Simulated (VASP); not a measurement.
# Mg2ZnP2 (P3m1) in VASP: a series of runs, part 2 of 2

VASP 6.6.1. Earlier steps stand in the parts before.

## Step 4: Relaxation of cell and atoms, r2SCAN+rVV10

File INCAR:

```
SYSTEM = Mg2ZnP2
ALGO = Normal ; BPARAM = 11.95
CPARAM = 0.0093 ; EDIFF = 1E-6
EDIFFG = -0.02 ; ENCUT = 600
IBRION = 2 ; ISIF = 3
ISMEAR = 0 ; IVDW_NL = 2
LASPH = .True. ; LCHARG = .False.
LMIXTAU = .True. ; LREAL = .False.
LUSE_VDW = .True. ; LWAVE = .False.
METAGGA = R2SCAN ; NELM = 100
NSW = 40 ; PREC = Accurate
SIGMA = 0.05
```

File KPOINTS:

```
k-points
0
Gamma
  8 8 4
  0 0 0
```

File POSCAR:

```
Mg2ZnP2
1.0
    4.0140657204      0.0000000000      0.0000000000
   -2.0070328602      3.4762828863      0.0000000000
    0.0000000000      0.0000000000      6.5438780301
Zn P Mg
1 2 2
Direct
    0.0000000000      0.0000000000      0.3614166800
    0.6666666667      0.3333333333      0.2434484000
    0.0000000000      0.0000000000      0.7667080000
    0.3333333333      0.6666666667      0.9942739100
    0.6666666667      0.3333333333      0.6341530100
```

Potentials or basis: VASP PAW PBE potentials, release 64 (Zn, P, Mg).

Command:

```console
$ cat potpaw_PBE.64/Zn/POTCAR potpaw_PBE.64/P/POTCAR potpaw_PBE.64/Mg/POTCAR > POTCAR
$ mpirun -np 1 vasp_std > vasp.out
```

OUTCAR:

```text
SYSTEM = Mg2ZnP2
   BPARAM = 11.95
   EDIFF = 1E-6
   EDIFFG = -0.02
   ENCUT = 600
   IBRION = 2
   ISIF = 3
   ISMEAR = 0
   IVDW_NL = 2
   LASPH = .True.
   LREAL = .False.
   METAGGA = R2SCAN
   NELM = 100
   NSW = 40
   PREC = Accurate

 ion  position               nearest neighbor table
   1  0.000  0.000  0.361-   2 2.44   2 2.44   2 2.44   3 2.65   5 2.93   5 2.93   5 2.93   4 3.34
                             4 3.34   4 3.34
   2  0.667  0.333  0.243-   1 2.44   1 2.44   1 2.44   5 2.56   4 2.83   4 2.83   4 2.83
   3  0.000  0.000  0.767-   5 2.47   5 2.47   5 2.47   1 2.65   4 2.75   4 2.75   4 2.75
   4  0.333  0.667  0.994-   3 2.75   3 2.75   3 2.75   2 2.83   2 2.83   2 2.83   5 3.31   5 3.31
                             5 3.31   1 3.34   1 3.34   1 3.34
   5  0.667  0.333  0.634-   3 2.47   3 2.47   3 2.47   2 2.56   1 2.93   1 2.93   1 2.93   4 3.31
                             4 3.31   4 3.31

  LATTYP: Found a hexagonal cell.
 ALAT       =     4.0140657204
 C/A-ratio  =     1.6302368934

  Lattice vectors:

 A1 = (   4.0140657204,   0.0000000000,   0.0000000000)
 A2 = (  -2.0070328602,   3.4762828863,   0.0000000000)
 A3 = (   0.0000000000,   0.0000000000,   6.5438780301)

Analysis of symmetry for initial positions (statically):
=====================================================================
 Subroutine PRICEL returns:
 Original cell was already a primitive cell.

 Routine SETGRP: Setting up the symmetry group for a
 hexagonal supercell.

 Subroutine GETGRP returns: Found  6 space group operations
 (whereof  6 operations were pure point group operations)
 out of a pool of 24 trial point group operations.

The static configuration has the point symmetry C_3v.

Analysis of symmetry for dynamics (positions and initial velocities):
=====================================================================
 Subroutine PRICEL returns:
 Original cell was already a primitive cell.

 Routine SETGRP: Setting up the symmetry group for a
 hexagonal supercell.
[... 144 lines left out ...]
 conjugate gradient relaxation of ions
 non-spin polarized calculation
 Gauss-broadening in eV      SIGMA  =   0.05
  energy-cutoff  :      600.00
  volume of cell :       91.31
 maximum number of plane-waves:      3068
   NGX = 17   NGY = 17   NGZ = 27

--------------------------------------- Ionic step        1  -------------------------------------------

 number of electron      25.9999993 magnetization

 Free energy of the ion-electron system (eV)
  ---------------------------------------------------
  ext. energy  EPLUGINS =         0.00000000
  ---------------------------------------------------
  free energy    TOTEN  =       -37.57422305 eV

  energy without entropy =      -37.57422305  energy(sigma->0) =      -37.57422305

------------------------ aborting loop because EDIFF is reached ----------------------------------------

  FORCE on cell =-STRESS in cart. coord.  units (eV):
  Direction    XX          YY          ZZ          XY          YZ          ZX
  --------------------------------------------------------------------------------------
  -------------------------------------------------------------------------------------
  Total       -0.3755007     -0.3755007     -0.3837180     -0.0000000      0.0000000      0.0000000
  in kB       -6.5885004     -6.5885004     -6.7326794     -0.0000000      0.0000000      0.0000000
  external PRESSURE =      -6.6365601 kB  Pullay stress =       0.0000000 kB
[... 143 lines left out ...]
--------------------------------------- Ionic step        5  -------------------------------------------

 number of electron      25.9999988 magnetization

 Free energy of the ion-electron system (eV)
  ---------------------------------------------------
  ext. energy  EPLUGINS =         0.00000000
  ---------------------------------------------------
  free energy    TOTEN  =       -37.57661304 eV

  energy without entropy =      -37.57661304  energy(sigma->0) =      -37.57661304

 E-fermi :   4.2866     XC(G=0): -10.2849

 val. band max:        4.0449721480   @ k =   0.0000   0.0000   0.0000
 cond. band min:       5.5326174173   @ k =   0.0000   0.3750   0.2500
 fundamental gap:      1.4876452693
 Fermi energy:         4.2865501604

 k-point     1 :       0.0000    0.0000    0.0000
  band No.  band energies     occupation
      1      -8.0536      2.00000
      2      -6.5198      2.00000
      3      -3.3735      2.00000
      4      -3.3734      2.00000
      5      -3.1263      2.00000
      6      -3.1262      2.00000
[... 457 lines left out ...]
      4      -3.2294      2.00000
      5      -3.2117      2.00000
      6      -3.0955      2.00000
[... 9 lines left out ...]
     16       8.7219      0.00000
     17       9.0346      0.00000

 [... further k-points ...]

------------------------ aborting loop because EDIFF is reached ----------------------------------------

  FORCE on cell =-STRESS in cart. coord.  units (eV):
  Direction    XX          YY          ZZ          XY          YZ          ZX
  --------------------------------------------------------------------------------------
  -------------------------------------------------------------------------------------
  Total        0.0197987      0.0197987      0.0261363      0.0000000      0.0000000      0.0000000
  in kB        0.3509977      0.3509977      0.4633513      0.0000000      0.0000000      0.0000000
  external PRESSURE =       0.3884489 kB  Pullay stress =       0.0000000 kB
[... 20 lines left out ...]
  FREE ENERGIE OF THE ION-ELECTRON SYSTEM (eV)
  ---------------------------------------------------
  free  energy   TOTEN  =       -37.5766130437 eV

  energy  without entropy=      -37.5766130437  energy(sigma->0) =      -37.57661304

 reached required accuracy - stopping structural energy minimisation
```

CONTCAR:

```text
Mg2ZnP2
   1.00000000000000
     4.0019600099545967   -0.0000000000000000    0.0000000000000000
    -2.0009800049772983    3.4657990335236644   -0.0000000000000000
     0.0000000000000000   -0.0000000000000000    6.5157966208684615
  Zn              P               Mg
     1     2     2
Direct
     0.0000000000000000    0.0000000000000000    0.3617024363289701
     0.6666666667000030    0.3333333332999970    0.2425732576496071
     0.0000000000000000    0.0000000000000000    0.7679140985023064
     0.3333333332999970    0.6666666667000030    0.9938760000606447
     0.6666666667000030    0.3333333332999970    0.6339342074584644

  0.00000000E+00  0.00000000E+00  0.00000000E+00
  0.00000000E+00  0.00000000E+00  0.00000000E+00
  0.00000000E+00  0.00000000E+00  0.00000000E+00
  0.00000000E+00  0.00000000E+00  0.00000000E+00
  0.00000000E+00  0.00000000E+00  0.00000000E+00
```

Wall time 13 min (1 thread of Intel Xeon Platinum 8488C (Sapphire Rapids), shared host); peak memory 0.48 GiB.

Results:

* Free energy: -37.5766 eV
* Relaxed volume: 18.07 Å³/atom
* Relaxed cell: a = 4.002 Å, b = 4.002 Å, c = 6.516 Å, α = 90.00°, β = 90.00°, γ = 120.00°
* Space group after relaxing (to 0.05 Å): P3m1 (No. 156)
* Energy gained by relaxing: 0.5 meV/atom
* Ionic steps: 5
* Pressure after relaxing: 0.0 GPa
* Band gap on the k mesh: 1.49 eV, indirect (least direct gap 1.90 eV)

Forces in eV/Å, atoms in the order of the input:
```
Zn   0.000  0.000  0.002
P    0.000  0.000 -0.001
P    0.000  0.000  0.002
Mg   0.000  0.000  0.000
Mg   0.000  0.000 -0.003
```

Step by step:
| step | energy change (eV) | largest force (eV/Å) | pressure (GPa) | volume (Å³) |
| --- | --- | --- | --- | --- |
| 1 | 0.0000 | 0.0425 | -0.66 | 91.31 |
| 2 | -0.0021 | 0.0556 | 0.15 | 90.32 |
| 3 | -0.0021 | 0.0540 | 0.03 | 90.43 |
| 4 | -0.0023 | 0.0307 | 0.04 | 90.40 |
| 5 | -0.0024 | 0.0030 | 0.04 | 90.37 |

Final structure:
```yaml
crystal:
  lattice:
    - [4.00196, 0.00000, 0.00000]
    - [-2.00098, 3.46580, 0.00000]
    - [0.00000, 0.00000, 6.51580]
  atoms:
    - { symbol: Zn, position: [0.00000, 0.00000, 0.36170] }
    - { symbol: P, position: [0.66667, 0.33333, 0.24257] }
    - { symbol: P, position: [0.00000, 0.00000, 0.76791] }
    - { symbol: Mg, position: [0.33333, 0.66667, 0.99388] }
    - { symbol: Mg, position: [0.66667, 0.33333, 0.63393] }
```

Levels at points of the mesh, in eV from the valence-band top:
```tsv
k point	band 9	band 10	band 11	band 12	band 13	band 14	band 15	band 16	band 17
(0.00, 0.00, 0.00)	-1.07	-1.07	-0.11	-0.11	0.00	1.90	3.04	4.44	4.44
(0.50, 0.00, 0.00)	-4.31	-3.64	-2.49	-2.15	-1.02	1.56	3.07	3.44	4.54
(0.00, 0.00, 0.50)	-2.82	-0.80	-0.80	-0.42	-0.42	2.55	3.58	4.19	4.19
(0.50, 0.00, 0.50)	-5.00	-2.01	-1.94	-1.73	-1.50	1.57	2.23	2.93	3.61
```

Caveat: the PAW data sets were made with another functional, which shifts forces and pressure a little. r2SCAN opens gaps a little over a GGA but as a rule still falls short of measured ones.

## Step 5: Overview

```csv
level,gap on the mesh (eV),pressure (GPa),relaxed volume (Å³/atom)
r2SCAN,1.51,0.0,18.21
SCAN,1.48,0.0,18.08
r2SCAN+rVV10,1.49,0.0,18.07
```

Alike in all rows: task relaxation of cell and atoms; potentials or basis VASP PAW PBE potentials, release 64 (Zn, P, Mg); no spin polarisation; cell relaxed; k mesh 8 × 8 × 4; cutoff (eV) 600; smearing gaussian 0.05 eV.

Caveats: the PAW data sets were made with another functional, which shifts forces and pressure a little.

Total energies depend on the potentials used, so only differences within one code and one set of settings carry meaning.
